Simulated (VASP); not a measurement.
# BaTaO3 (Pm-3m) in VASP: further runs

One crystal, BaTaO3, is run at these levels: PBEsol; tasks: single point.

All numbers are computed with VASP 6.6.1; they aren't measurements. Logs are shortened: lines on timing, memory, paths and dates and some standing lists are left out, and cuts for length are marked.

## (1) Starting point

It takes space group Pm-3m (No. 221, cubic). Conventional cell: a = 4.070 Å, b = 4.070 Å, c = 4.070 Å, α = 90.00°, β = 90.00°, γ = 90.00°. Ba (site symmetry m-3m) is surrounded by 12 O at 2.88 Å. Ta (site symmetry m-3m) has 6 O at 2.03 Å as nearest neighbours. O (site symmetry 4/mmm) is surrounded by 2 Ta at 2.03 Å.

The cell comes from a database or a generator and needn't be the stable form of this composition.

## (2) Single point, PBEsol

INCAR reads:

```
SYSTEM = BaTaO3
PREC = Accurate
ENCUT = 520
EDIFF = 1E-6
ISMEAR = 1
SIGMA = 0.05
LREAL = .False.
LASPH = .True.
NELM = 60
ALGO = Normal
ISIF = 2
LWAVE = .False.
LCHARG = .True.
GGA = PS
LELF = .True.
LVHAR = .True.
NBANDS = 28
```

KPOINTS reads:

```
Automatic mesh
0
Gamma
  6 6 6
  0 0 0
```

POSCAR reads:

```
BaTaO3
1.0
    4.0697848694      0.0000000000      0.0000000000
    0.0000000000      4.0697848503      0.0000000000
    0.0000000000      0.0000000000      4.0697848694
Ba Ta O
1 1 3
Direct
    0.0000000000      0.0000000000      0.0000000000
    0.5000000000      0.5000000000      0.5000000000
    0.0000000000      0.5000000000      0.5000000000
    0.5000000000      0.0000000000      0.5000000000
    0.5000000000      0.5000000000      0.0000000000
```

Potentials or basis: VASP PAW PBE potentials, release 64 (Ba_sv, Ta_pv, O).

On the command line:

```bash
$ cat potpaw_PBE.64/Ba_sv/POTCAR potpaw_PBE.64/Ta_pv/POTCAR potpaw_PBE.64/O/POTCAR > POTCAR
$ mpirun -np 1 vasp_std > vasp.out
```

OUTCAR:

```text
SYSTEM = BaTaO3
   PREC = Accurate
   ENCUT = 520
   EDIFF = 1E-6
   ISMEAR = 1
   LREAL = .False.
   LASPH = .True.
   NELM = 60
   ISIF = 2
   GGA = PS

 ion  position               nearest neighbor table
   1  0.000  0.000  0.000-   3 2.88   5 2.88   3 2.88   3 2.88   5 2.88   3 2.88   5 2.88   5 2.88
                             4 2.88   4 2.88   4 2.88   4 2.88   2 3.52   2 3.52   2 3.52   2 3.52
   2  0.500  0.500  0.500-   4 2.03   4 2.03   5 2.03   5 2.03   3 2.03   3 2.03   1 3.52   1 3.52
                             1 3.52   1 3.52   1 3.52   1 3.52   1 3.52   1 3.52
   3  0.000  0.500  0.500-   2 2.03   2 2.03   1 2.88   1 2.88   1 2.88   1 2.88
   4  0.500  0.000  0.500-   2 2.03   2 2.03   1 2.88   1 2.88   1 2.88   1 2.88
   5  0.500  0.500  0.000-   2 2.03   2 2.03   1 2.88   1 2.88   1 2.88   1 2.88

  LATTYP: Found a simple cubic cell.
 ALAT       =     4.0697848694

  Lattice vectors:

 A1 = (   4.0697848694,   0.0000000000,   0.0000000000)
 A2 = (   0.0000000000,   4.0697848503,   0.0000000000)
 A3 = (   0.0000000000,   0.0000000000,   4.0697848694)

Analysis of symmetry for initial positions (statically):
=====================================================================
 Subroutine PRICEL returns:
 Original cell was already a primitive cell.

 Routine SETGRP: Setting up the symmetry group for a
 simple cubic supercell.

 Subroutine GETGRP returns: Found 48 space group operations
 (whereof 48 operations were pure point group operations)
 out of a pool of 48 trial point group operations.

The static configuration has the point symmetry O_h .

Analysis of symmetry for dynamics (positions and initial velocities):
=====================================================================
 Subroutine PRICEL returns:
 Original cell was already a primitive cell.

 Routine SETGRP: Setting up the symmetry group for a
 simple cubic supercell.

 Subroutine GETGRP returns: Found 48 space group operations
 (whereof 48 operations were pure point group operations)
 out of a pool of 48 trial point group operations.

The dynamic configuration has the point symmetry O_h .

 Subroutine INISYM returns: Found 48 space group operations
 (whereof 48 operations are pure point group operations),
 and found     1 'primitive' translations

----------------------------------------------------------------------------------------

[... 93 lines left out ...]
   EDIFF  = 0.1E-05   stopping-criterion for ELM
   LREAL  =      F    real-space projection
   EDIFFG = 0.1E-04   stopping-criterion for IOM
   NSW    =      0    number of steps for IOM
   IBRION =     -1    ionic relax: 0-MD 1-quasi-New 2-CG
   NFREE  =      0    steps in history (QN), initial steepest desc. (CG)
   ISIF   =      2    stress and relaxation
   ISYM   =      2    0-nonsym 1-usesym 2-fastsym
   POTIM  = 0.5000    time-step for ionic-motion
   TEBEG  =    0.0;   TEEND  =   0.0 temperature during run
   PSTRESS=    0.0 pullay stress
   NELECT =      39.0000    total number of electrons
   NUPDOWN=      -1.0000    fix difference up-down
   EMIN   =  10.00;   EMAX   =-10.00  energy-range for DOS
   EFERMI =   0.00;   METHOD = LEGACY
   ISMEAR =     1;   SIGMA  =   0.05  broadening in eV -4-tet -1-fermi 0-gaus
   EFERMI_NEDOS =   21; number of points for ismear=-14 and -15
   IALGO  =     38    algorithm
   IMIX   =      4    mixing-type and parameters
     AMIX     =   0.40;   BMIX     =  1.00
     AMIX_MAG =   1.60;   BMIX_MAG =  1.00
  volume/ion in A,a.u.               =      13.48        90.98
  Fermi-wavevector in a.u.,A,eV,Ry     =   1.364138  2.577847 25.318700  1.860872
  Thomas-Fermi vector in A             =   2.490480
   LORBIT       =      0    0 simple, 1 ext, 2 COOP (PROOUT), +10 PAW based schemes
   GGA     = PS    functional components
   LHFCALC =     F    Hartree Fock is set to
   AEXX    =    0.0000 exact exchange contribution
   IVDW    =     0    specifies the selected vdW correction
   LEPSILON=     F    determine dielectric tensor
   LRPA    =     F    only Hartree local field effects (RPA)
 non-spin polarized calculation
 Methfessel and Paxton  Order N= 1 SIGMA  =   0.05
  energy-cutoff  :      520.00
  volume of cell :       67.41
 maximum number of plane-waves:      1856
   NGX = 15   NGY = 15   NGZ = 15

 number of electron      38.9999981 magnetization

 Free energy of the ion-electron system (eV)
  ---------------------------------------------------
  ext. energy  EPLUGINS =         0.00000000
  ---------------------------------------------------
  free energy    TOTEN  =       -45.04984442 eV

  energy without entropy =      -45.04931639  energy(sigma->0) =      -45.04966841

 E-fermi :   6.4442     XC(G=0): -11.5747

 val. band max:        6.3603491699   @ k =   0.1667   0.1667   0.0000
 cond. band min:       6.4514471606   @ k =   0.1667   0.1667   0.1667
 fundamental gap:      0.0910979907
 Fermi energy:         6.4441532478

 k-point     1 :       0.0000    0.0000    0.0000
  band No.  band energies     occupation
      1     -29.8947      2.00000
      2     -29.8947      2.00000
      3     -29.8947      2.00000
      4     -22.1472      2.00000
      5     -14.4022      2.00000
      6     -13.8175      2.00000
[... 609 lines left out ...]
     27      12.6078      0.00000
     28      14.1111      0.00000

------------------------ aborting loop because EDIFF is reached ----------------------------------------

  FORCE on cell =-STRESS in cart. coord.  units (eV):
  Direction    XX          YY          ZZ          XY          YZ          ZX
  --------------------------------------------------------------------------------------
  -------------------------------------------------------------------------------------
  Total        0.7854793      0.7854793      0.7854793      0.0000000      0.0000000      0.0000000
  in kB       18.6694272     18.6694270     18.6694272      0.0000000      0.0000000      0.0000000
  external PRESSURE =      18.6694272 kB  Pullay stress =       0.0000000 kB

 VOLUME and BASIS-vectors are now :
 -----------------------------------------------------------------------------
  energy-cutoff  :      520.00
  volume of cell :       67.41
      direct lattice vectors                 reciprocal lattice vectors
     4.069784869  0.000000000  0.000000000     0.245713234  0.000000000  0.000000000
     0.000000000  4.069784850  0.000000000     0.000000000  0.245713235  0.000000000
     0.000000000  0.000000000  4.069784869     0.000000000  0.000000000  0.245713234

 POSITION                                       TOTAL-FORCE (eV/Angst)
 -----------------------------------------------------------------------------------
      0.00000      0.00000      0.00000         0.000000      0.000000      0.000000
      2.03489      2.03489      2.03489         0.000000      0.000000      0.000000
      0.00000      2.03489      2.03489         0.000000      0.000000      0.000000
      2.03489      0.00000      2.03489         0.000000      0.000000      0.000000
      2.03489      2.03489      0.00000         0.000000      0.000000      0.000000
 -----------------------------------------------------------------------------------
    total drift:                                0.000000      0.000000     -0.000000

  FREE ENERGIE OF THE ION-ELECTRON SYSTEM (eV)
  ---------------------------------------------------
  free  energy   TOTEN  =       -45.0498444238 eV

  energy  without entropy=      -45.0493163913  energy(sigma->0) =      -45.04966841
```

OSZICAR:

```text
N       E                     dE             d eps       ncg     rms          rms(c)
DAV:   1     0.293054425350E+03    0.29305E+03   -0.21375E+04  1120   0.137E+03
DAV:   2    -0.340562248858E+02   -0.32711E+03   -0.31812E+03  1364   0.359E+02
DAV:   3    -0.506393423043E+02   -0.16583E+02   -0.16464E+02  1444   0.788E+01
DAV:   4    -0.509065430599E+02   -0.26720E+00   -0.26668E+00  1536   0.922E+00
DAV:   5    -0.509114496766E+02   -0.49066E-02   -0.49056E-02  1412   0.878E-01    0.307E+01
DAV:   6    -0.452617346032E+02    0.56497E+01   -0.26463E+01  1320   0.326E+01    0.136E+01
DAV:   7    -0.451057766456E+02    0.15596E+00   -0.16543E+00  1340   0.748E+00    0.854E+00
DAV:   8    -0.450565510516E+02    0.49226E-01   -0.23224E-01  1272   0.355E+00    0.844E-01
DAV:   9    -0.450500598904E+02    0.64912E-02   -0.26252E-02  1404   0.962E-01    0.241E-01
DAV:  10    -0.450498090912E+02    0.25080E-03   -0.30027E-03  1524   0.385E-01    0.721E-02
DAV:  11    -0.450498271293E+02   -0.18038E-04   -0.29481E-04  1364   0.108E-01    0.263E-02
DAV:  12    -0.450498453087E+02   -0.18179E-04   -0.51381E-05  1416   0.455E-02    0.106E-02
DAV:  13    -0.450498444238E+02    0.88492E-06   -0.50425E-06  1348   0.165E-02
   1 F= -.45049844E+02 E0= -.45049668E+02  d E =-.528033E-03
```

stdout:

```text
POSCAR found type information on POSCAR BaTaO
 POSCAR found :  3 types and       5 ions
 scaLAPACK will be used
 -----------------------------------------------------------------------------
|                                                                             |
|                                                                             |
|     You enforced a specific xc type in the INCAR file but a different       |
|     I HOPE YOU KNOW WHAT YOU ARE DOING!                                     |
|                                                                             |
 -----------------------------------------------------------------------------

 LDA part: xc-table for (Slater+PW92), standard interpolation
 POSCAR, INCAR and KPOINTS ok, starting setup
 FFT: planning ... GRIDC
 FFT: planning ... GRID_SOFT
 FFT: planning ... GRID
 WAVECAR not read
 entering main loop
```

Run time: 24 s. Hardware: 1 thread of Intel Xeon Platinum 8488C (Sapphire Rapids), shared host; peak memory 0.19 GiB.

What came out:

- Free energy: -45.0498 eV
- Pressure: 1.9 GPa
- Band gap on the k mesh: none (metal or under the smearing width)

Caveat: the PAW data sets were made with another functional, which shifts forces and pressure a little; an odd number of electrons without spin polarisation forces a metal; a magnetic or distorted state may lie lower. Spin-orbit coupling is left out, which matters for the levels of Ba, Ta.

## (3) Single point, PBEsol

This run uses another cell than the first one, of 14.10 Å³/atom, 1.046 times its volume.

INCAR reads:

```
ALGO = Normal
EDIFF = 1E-6
ENCUT = 520
GGA = PS
ISIF = 2
ISMEAR = 1
LASPH = T
LCHARG = F
LREAL = F
LWAVE = F
NBANDS = 28
NELM = 100
PREC = Accurate
SIGMA = 0.05
```

KPOINTS reads:

```
k-points
0
Gamma
  6 6 6
```

POSCAR: that of step 2 with these lines changed.

```diff
@@ -2,5 +2,5 @@
 1.0
-    4.0697848694      0.0000000000      0.0000000000
-    0.0000000000      4.0697848503      0.0000000000
-    0.0000000000      0.0000000000      4.0697848694
+    4.1308460000      0.0000000000      0.0000000000
+    0.0000000000      4.1308460000      0.0000000000
+    0.0000000000      0.0000000000      4.1308460000
 Ba Ta O
```

Potentials or basis: VASP PAW PBE potentials, release 64 (Ba_sv, Ta_pv, O).

On the command line:

```bash
$ cat potpaw_PBE.64/Ba_sv/POTCAR potpaw_PBE.64/Ta_pv/POTCAR potpaw_PBE.64/O/POTCAR > POTCAR
$ mpirun -np 1 vasp_std > vasp.out
```

OUTCAR:

```text
EDIFF = 1E-6
   ENCUT = 520
   GGA = PS
   ISIF = 2
   ISMEAR = 1
   LASPH = T
   LREAL = F
   NELM = 100
   PREC = Accurate

 ion  position               nearest neighbor table
   1  0.000  0.000  0.000-   3 2.92   4 2.92   5 2.92   3 2.92   4 2.92   3 2.92   5 2.92   3 2.92
                             4 2.92   5 2.92   4 2.92   5 2.92   2 3.58   2 3.58   2 3.58   2 3.58
   2  0.500  0.500  0.500-   3 2.07   4 2.07   5 2.07   5 2.07   4 2.07   3 2.07   1 3.58   1 3.58
                             1 3.58   1 3.58   1 3.58   1 3.58   1 3.58   1 3.58
[... 822 lines left out ...]
  -------------------------------------------------------------------------------------
  Total       -2.8013159     -2.8013159     -2.8013159      0.0000000      0.0000000      0.0000000
  in kB      -63.6730498    -63.6730498    -63.6730498      0.0000000      0.0000000      0.0000000
  external PRESSURE =     -63.6730498 kB  Pullay stress =       0.0000000 kB

 VOLUME and BASIS-vectors are now :
 -----------------------------------------------------------------------------
  energy-cutoff  :      520.00
  volume of cell :       70.49
      direct lattice vectors                 reciprocal lattice vectors
     4.130846000  0.000000000  0.000000000     0.242081162  0.000000000  0.000000000
     0.000000000  4.130846000  0.000000000     0.000000000  0.242081162  0.000000000
     0.000000000  0.000000000  4.130846000     0.000000000  0.000000000  0.242081162

 POSITION                                       TOTAL-FORCE (eV/Angst)
 -----------------------------------------------------------------------------------
      0.00000      0.00000      0.00000         0.000000      0.000000      0.000000
      2.06542      2.06542      2.06542         0.000000      0.000000      0.000000
      0.00000      2.06542      2.06542         0.000000      0.000000      0.000000
      2.06542      0.00000      2.06542         0.000000      0.000000      0.000000
      2.06542      2.06542      0.00000         0.000000      0.000000      0.000000
 -----------------------------------------------------------------------------------
    total drift:                                0.000000     -0.000000     -0.000000

  FREE ENERGIE OF THE ION-ELECTRON SYSTEM (eV)
  ---------------------------------------------------
  free  energy   TOTEN  =       -45.0062994743 eV

  energy  without entropy=      -45.0057693259  energy(sigma->0) =      -45.00612276
```

stdout:

```text
POSCAR found type information on POSCAR BaTaO
 POSCAR found :  3 types and       5 ions
 scaLAPACK will be used
 -----------------------------------------------------------------------------
|                                                                             |
|                                                                             |
|     You enforced a specific xc type in the INCAR file but a different       |
|     I HOPE YOU KNOW WHAT YOU ARE DOING!                                     |
|                                                                             |
 -----------------------------------------------------------------------------

 LDA part: xc-table for (Slater+PW92), standard interpolation
 POSCAR, INCAR and KPOINTS ok, starting setup
 FFT: planning ... GRIDC
 FFT: planning ... GRID_SOFT
 FFT: planning ... GRID
 WAVECAR not read
 entering main loop
```

Wall time 18 s (1 thread of Intel Xeon Platinum 8488C (Sapphire Rapids), shared host); peak memory 0.19 GiB.

Results:

- Free energy: -45.0063 eV
- Pressure: -6.4 GPa
- Band gap on the k mesh: none (metal or under the smearing width)

Caveat: the PAW data sets were made with another functional, which shifts forces and pressure a little; an odd number of electrons without spin polarisation forces a metal; a magnetic or distorted state may lie lower. The run has no spin-orbit coupling, so splittings on Ba, Ta are missing.
